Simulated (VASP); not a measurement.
# SrSnP (P4/nmm) in VASP: relaxation of cell and atoms with PBEsol

Aim: the relaxation of cell and atoms of SrSnP with PBEsol.

All numbers are computed with VASP 6.6.1; they aren't measurements. Logs are shortened: lines on timing, memory, paths and dates and some standing lists are left out, and cuts for length are marked.

### 1 The cell of the first run

The structure is tetragonal, space group P4/nmm (No. 129). The conventional cell has a = 4.381 Å, b = 4.381 Å, c = 8.982 Å, α = 90.00°, β = 90.00°, γ = 90.00°. Within 4.0 Å of Sr (site symmetry 4mm) lie 5 P at 3.07 to 3.10 Å and 5 Sn at 3.46 to 3.99 Å. Within 3.3 Å of Sn (site symmetry 4mm) lie 1 P at 2.46 Å and 4 Sn at 3.24 Å. P (site symmetry 4mm) has 1 Sn at 2.46 Å and 5 Sr at 3.07 to 3.10 Å within 3.2 Å.

### 2 Relaxation of cell and atoms, PBEsol

Contents of INCAR:

```
SYSTEM = SrSnP
PREC = Accurate
ENCUT = 600
EDIFF = 1E-6
ISMEAR = 0
SIGMA = 0.1
LREAL = .False.
LASPH = .True.
NELM = 80
ALGO = Normal
ISIF = 3
LWAVE = .False.
LCHARG = .False.
GGA = PS
IBRION = 2
NSW = 100
EDIFFG = -0.005
```

Contents of KPOINTS:

```
regular mesh
0
Gamma
  8 8 4
  0 0 0
```

Contents of POSCAR:

```
SrSnP
1.0
    4.3811879600      0.0000000000      0.0000000000
    0.0000000000      4.3811879600      0.0000000000
    0.0000000000      0.0000000000      8.9822438000
Sr Sn P
2 2 2
Direct
    0.0000000000      0.5000000000      0.6674646100
    0.5000000000      0.0000000000      0.3325353900
    0.5000000000      0.0000000000      0.9473692400
    0.0000000000      0.5000000000      0.0526307600
    0.0000000000      0.5000000000      0.3260566400
    0.5000000000      0.0000000000      0.6739433600
```

Potentials or basis: VASP PAW PBE potentials, release 64 (Sr_sv, Sn_d, P).

Command:

```console
$ cat potpaw_PBE.64/Sr_sv/POTCAR potpaw_PBE.64/Sn_d/POTCAR potpaw_PBE.64/P/POTCAR > POTCAR
$ mpirun -np 1 vasp_std > vasp.out
```

OUTCAR:

```text
SYSTEM = SrSnP
   PREC = Accurate
   ENCUT = 600
   EDIFF = 1E-6
   ISMEAR = 0
   LREAL = .False.
   LASPH = .True.
   NELM = 80
   ISIF = 3
   GGA = PS
   IBRION = 2
   NSW = 100
   EDIFFG = -0.005

 ion  position               nearest neighbor table
   1  0.000  0.500  0.667-   5 3.07   6 3.10   6 3.10   6 3.10   6 3.10   4 3.46   3 3.99   3 3.99
                             3 3.99   3 3.99   2 4.32   2 4.32   2 4.32   2 4.32
   2  0.500  0.000  0.333-   6 3.07   5 3.10   5 3.10   5 3.10   5 3.10   3 3.46   4 3.99   4 3.99
                             4 3.99   4 3.99   1 4.32   1 4.32   1 4.32   1 4.32
   3  0.500  0.000  0.947-   6 2.46   4 3.24   4 3.24   4 3.24   4 3.24   2 3.46   1 3.99   1 3.99
                             1 3.99   1 3.99
   4  0.000  0.500  0.053-   5 2.46   3 3.24   3 3.24   3 3.24   3 3.24   1 3.46   2 3.99   2 3.99
                             2 3.99   2 3.99
   5  0.000  0.500  0.326-   4 2.46   1 3.07   2 3.10   2 3.10   2 3.10   2 3.10
   6  0.500  0.000  0.674-   3 2.46   2 3.07   1 3.10   1 3.10   1 3.10   1 3.10

  LATTYP: Found a simple tetragonal cell.
 ALAT       =     4.3811879600
 C/A-ratio  =     2.0501845349

  Lattice vectors:

 A1 = (   4.3811879600,   0.0000000000,   0.0000000000)
 A2 = (   0.0000000000,   4.3811879600,   0.0000000000)
 A3 = (   0.0000000000,   0.0000000000,   8.9822438000)

Analysis of symmetry for initial positions (statically):
=====================================================================
 Subroutine PRICEL returns:
 Original cell was already a primitive cell.

 Routine SETGRP: Setting up the symmetry group for a
 simple tetragonal supercell.

 Subroutine GETGRP returns: Found 16 space group operations
 (whereof  8 operations were pure point group operations)
 out of a pool of 16 trial point group operations.

The static configuration has the point symmetry D_2d.
 The point group associated with its full space group is D_4h.

Analysis of symmetry for dynamics (positions and initial velocities):
=====================================================================
 Subroutine PRICEL returns:
 Original cell was already a primitive cell.

 Routine SETGRP: Setting up the symmetry group for a
 simple tetragonal supercell.

 Subroutine GETGRP returns: Found 16 space group operations
 (whereof  8 operations were pure point group operations)
 out of a pool of 16 trial point group operations.

The dynamic configuration has the point symmetry D_2d.
 The point group associated with its full space group is D_4h.

 Subroutine INISYM returns: Found 16 space group operations
 (whereof  8 operations are pure point group operations),
 and found     1 'primitive' translations

----------------------------------------------------------------------------------------

                                     Primitive cell

  volume of cell :     172.4124

  direct lattice vectors                    reciprocal lattice vectors
     4.381187960  0.000000000  0.000000000     0.228248596  0.000000000  0.000000000
     0.000000000  4.381187960  0.000000000     0.000000000  0.228248596  0.000000000
     0.000000000  0.000000000  8.982243800     0.000000000  0.000000000  0.111330757

  length of vectors
     4.381187960  4.381187960  8.982243800     0.228248596  0.228248596  0.111330757

  position of ions in fractional coordinates (direct lattice)
     0.000000000  0.500000000  0.667464610
     0.500000000  0.000000000  0.332535390
     0.500000000  0.000000000  0.947369240
     0.000000000  0.500000000  0.052630760
     0.000000000  0.500000000  0.326056640
     0.500000000  0.000000000  0.673943360

  ion indices of the primitive-cell ions
   primitive index   ion index
                 1           1
                 2           2
                 3           3
                 4           4
                 5           5
                 6           6

----------------------------------------------------------------------------------------

 KPOINTS: regular mesh

Automatic generation of k-mesh.
 Grid dimensions read from file:
 generate k-points for:    8    8    4

 Generating k-lattice:

  Cartesian coordinates                     Fractional coordinates (reciprocal lattice)
     0.028531074  0.000000000  0.000000000     0.125000000  0.000000000  0.000000000
     0.000000000  0.028531074  0.000000000     0.000000000  0.125000000  0.000000000
     0.000000000  0.000000000  0.027832689     0.000000000  0.000000000  0.250000000

  Length of vectors
     0.028531074  0.028531074  0.027832689

  Shift w.r.t. Gamma in fractional coordinates (k-lattice)
     0.000000000  0.000000000  0.000000000

 Subroutine IBZKPT returns following result:
 ===========================================

 Found     45 irreducible k-points:

 Following reciprocal coordinates:
            Coordinates               Weight
  0.000000  0.000000  0.000000      1.000000
  0.125000  0.000000  0.000000      4.000000
  0.250000  0.000000  0.000000      4.000000
  0.375000  0.000000  0.000000      4.000000
  0.500000  0.000000  0.000000      2.000000
  0.125000  0.125000  0.000000      4.000000
[... 16 lines left out ...]
  0.375000  0.125000  0.250000     16.000000
  0.500000  0.125000  0.250000      8.000000
 [... further k-points ...]
   k-points           NKPTS =     45   k-points in BZ     NKDIM =     45   number of bands    NBANDS=     34
   number of dos      NEDOS =    301   number of ions     NIONS =      6
   total plane-waves  NPLWV =  93312
   dimension x,y,z NGX =    36 NGY =   36 NGZ =   72
   dimension x,y,z NGXF=    72 NGYF=   72 NGZF=  144
   ions per type =               2   2   2
   NGX,Y,Z   is equivalent  to a cutoff of  13.66, 13.66, 13.33 a.u.
   NGXF,Y,Z  is equivalent  to a cutoff of  27.32, 27.32, 26.65 a.u.
 SYSTEM =  SrSnP
   PREC   = accura    normal or accurate (medium, high low for compatibility)
   ISTART =      0    job   : 0-new  1-cont  2-samecut
   ICHARG =      2    charge: 1-file 2-atom 10-const
   ISPIN  =      1    spin polarized calculation?
   LNONCOLLINEAR =      F non collinear calculations
   LSORBIT =      F    spin-orbit coupling
   LASPH  =      T    aspherical Exc in radial PAW
   ENCUT  =  600.0 eV  44.10 Ry    6.64 a.u.   8.75  8.75 17.94*2*pi/ulx,y,z
   NELM   =     80;   NELMIN=  2; NELMDL= -5     # of ELM steps
   EDIFF  = 0.1E-05   stopping-criterion for ELM
   LREAL  =      F    real-space projection
   EDIFFG = -.5E-02   stopping-criterion for IOM
   NSW    =    100    number of steps for IOM
   IBRION =      2    ionic relax: 0-MD 1-quasi-New 2-CG
   NFREE  =      1    steps in history (QN), initial steepest desc. (CG)
   ISIF   =      3    stress and relaxation
   ISYM   =      2    0-nonsym 1-usesym 2-fastsym
   POTIM  = 0.5000    time-step for ionic-motion
   TEBEG  =    0.0;   TEEND  =   0.0 temperature during run
   PSTRESS=    0.0 pullay stress
   NELECT =      58.0000    total number of electrons
   NUPDOWN=      -1.0000    fix difference up-down
   EMIN   =  10.00;   EMAX   =-10.00  energy-range for DOS
   EFERMI =   0.00;   METHOD = LEGACY
   ISMEAR =     0;   SIGMA  =   0.10  broadening in eV -4-tet -1-fermi 0-gaus
   EFERMI_NEDOS =   21; number of points for ismear=-14 and -15
   IALGO  =     38    algorithm
   IMIX   =      4    mixing-type and parameters
     AMIX     =   0.40;   BMIX     =  1.00
     AMIX_MAG =   1.60;   BMIX_MAG =  1.00
  volume/ion in A,a.u.               =      28.74       193.92
  Fermi-wavevector in a.u.,A,eV,Ry     =   1.138574  2.151593 17.637925  1.296351
  Thomas-Fermi vector in A             =   2.275278
   LORBIT       =      0    0 simple, 1 ext, 2 COOP (PROOUT), +10 PAW based schemes
   GGA     = PS    functional components
   LHFCALC =     F    Hartree Fock is set to
   AEXX    =    0.0000 exact exchange contribution
   IVDW    =     0    specifies the selected vdW correction
   LEPSILON=     F    determine dielectric tensor
   LRPA    =     F    only Hartree local field effects (RPA)
 conjugate gradient relaxation of ions
 non-spin polarized calculation
 Gauss-broadening in eV      SIGMA  =   0.10
  energy-cutoff  :      600.00
  volume of cell :      172.41
 maximum number of plane-waves:      5792
 NGX is ok and might be reduce to    36
   NGX = 17   NGY = 17   NGZ = 35

--------------------------------------- Ionic step        1  -------------------------------------------

 number of electron      57.9999996 magnetization

 Free energy of the ion-electron system (eV)
  ---------------------------------------------------
  ext. energy  EPLUGINS =         0.00000000
  ---------------------------------------------------
  free energy    TOTEN  =       -28.25871503 eV

  energy without entropy =      -28.24953303  energy(sigma->0) =      -28.25412403

------------------------ aborting loop because EDIFF is reached ----------------------------------------

  FORCE on cell =-STRESS in cart. coord.  units (eV):
  Direction    XX          YY          ZZ          XY          YZ          ZX
  --------------------------------------------------------------------------------------
  -------------------------------------------------------------------------------------
  Total       -1.7173023     -1.7173023     -1.0978892      0.0000000     -0.0000000      0.0000000
  in kB      -15.9583774    -15.9583774    -10.2023561      0.0000000     -0.0000000      0.0000000
  external PRESSURE =     -14.0397036 kB  Pullay stress =       0.0000000 kB
[... 101 lines left out ...]
  FREE ENERGIE OF THE ION-ELECTRON SYSTEM (eV)
  ---------------------------------------------------
  free  energy   TOTEN  =       -28.2880868676 eV

  energy  without entropy=      -28.2791337878  energy(sigma->0) =      -28.28361033

[... ionic steps 4 to 20 ...]

--------------------------------------- Ionic step       21  -------------------------------------------

 number of electron      58.0000007 magnetization

------------------------ aborting loop because EDIFF is reached ----------------------------------------
[... 75 lines left out ...]
--------------------------------------- Ionic step       23  -------------------------------------------

 number of electron      58.0000008 magnetization

 Free energy of the ion-electron system (eV)
  ---------------------------------------------------
  ext. energy  EPLUGINS =         0.00000000
  ---------------------------------------------------
  free energy    TOTEN  =       -28.29036857 eV

  energy without entropy =      -28.28104023  energy(sigma->0) =      -28.28570440

 E-fermi :   4.6683     XC(G=0):  -9.5356

 val. band max:        4.6540434236   @ k =   0.5000   0.1250   0.0000
 cond. band min:       4.6726205349   @ k =   0.1250   0.0000   0.0000
 fundamental gap:      0.0185771113
 Fermi energy:         4.6683291860

 k-point     1 :       0.0000    0.0000    0.0000
  band No.  band energies     occupation
      1     -30.0571      2.00000
      2     -30.0454      2.00000
      3     -16.8596      2.00000
      4     -16.7864      2.00000
      5     -16.7273      2.00000
      6     -16.6885      2.00000
[... 877 lines left out ...]
     33       8.2801      0.00000
     34       8.2801      0.00000

 [... further k-points ...]
[... 5 lines left out ...]
  --------------------------------------------------------------------------------------
  -------------------------------------------------------------------------------------
  Total        0.0066186      0.0066186      0.0011672      0.0000000     -0.0000000      0.0000000
  in kB        0.0637443      0.0637443      0.0112410      0.0000000     -0.0000000      0.0000000
  external PRESSURE =       0.0462432 kB  Pullay stress =       0.0000000 kB
[... 21 lines left out ...]
  FREE ENERGIE OF THE ION-ELECTRON SYSTEM (eV)
  ---------------------------------------------------
  free  energy   TOTEN  =       -28.2903685673 eV

  energy  without entropy=      -28.2810402299  energy(sigma->0) =      -28.28570440

 reached required accuracy - stopping structural energy minimisation
```

It took 20 min on 1 thread of Intel Xeon 6975P-C (Granite Rapids), shared host; peak memory 0.5 GiB.

What came out:

```
Free energy                           : -28.2904 eV
Relaxed volume                        : 27.73 Å³/atom
Relaxed cell                          : a = 4.325 Å, b = 4.325 Å, c = 8.892 Å, α = 90.00°, β = 90.00°, γ = 90.00°
Space group after relaxing (to 0.1 Å) : P4/nmm (No. 129)
Energy gained by relaxing             : 5.3 meV/atom
Ionic steps                           : 23
Pressure after relaxing               : 0.0 GPa
Largest force after relaxing          : 0.004 eV/Å
Band gap on the k mesh                : zero (bands 29 and 30 overlap by 3.01 eV)
```

Forces on the atoms (eV/Å):
```
Sr   0.000  0.000  0.004
Sr   0.000  0.000 -0.004
Sn   0.000  0.000 -0.002
Sn   0.000  0.000  0.002
P    0.000  0.000  0.000
P    0.000  0.000  0.000
```

The path:
| step | energy change (eV) | largest force (eV/Å) | pressure (GPa) | volume (Å³) |
| --- | --- | --- | --- | --- |
| 1 | 0.0000 | 0.1428 | -1.40 | 172.41 |
| 2 | -0.0293 | 0.1607 | 0.19 | 166.20 |
| 3 | -0.0294 | 0.1603 | 0.06 | 166.48 |
| 4 | -0.0294 | 0.1600 | 0.14 | 166.36 |
| 5 | -0.0307 | 0.0535 | -0.03 | 166.38 |
| 6 | -0.0309 | 0.0331 | 0.02 | 166.37 |
| 7 | -0.0314 | 0.0199 | 0.00 | 166.45 |
| 8 | -0.0315 | 0.0227 | -0.04 | 166.50 |
| 9 | -0.0315 | 0.0172 | 0.02 | 166.33 |
| 10 | -0.0315 | 0.0205 | 0.06 | 166.25 |
| 11 | -0.0315 | 0.0186 | 0.02 | 166.31 |
| 12 | -0.0316 | 0.0087 | 0.03 | 166.28 |
| 13 | -0.0316 | 0.0109 | 0.03 | 166.26 |
| 14 | -0.0316 | 0.0067 | 0.00 | 166.36 |
| 15 | -0.0316 | 0.0063 | -0.03 | 166.42 |
| 16 | -0.0316 | 0.0075 | -0.01 | 166.39 |
| 17 | -0.0316 | 0.0054 | 0.00 | 166.40 |
| 18 | -0.0316 | 0.0054 | 0.00 | 166.40 |
| 19 | -0.0316 | 0.0057 | 0.00 | 166.40 |
| 20 | -0.0316 | 0.0053 | -0.01 | 166.40 |
| 21 | -0.0316 | 0.0056 | -0.01 | 166.40 |
| 22 | -0.0317 | 0.0050 | 0.00 | 166.37 |
| 23 | -0.0317 | 0.0043 | 0.00 | 166.35 |

Final structure:
```
Sr Sn P
1.0
     4.32527    0.00000    0.00000
     0.00000    4.32527    0.00000
     0.00000    0.00000    8.89220
Sr Sn P
2 2 2
Direct
  0.00000 0.50000 0.66758
  0.50000 0.00000 0.33242
  0.50000 0.00000 0.94797
  0.00000 0.50000 0.05203
  0.00000 0.50000 0.32850
  0.50000 0.00000 0.67150
```

Caveat: the PAW data sets were made with another functional, which shifts forces and pressure a little; spin-orbit coupling is left out, which moves the levels of the heavy elements.
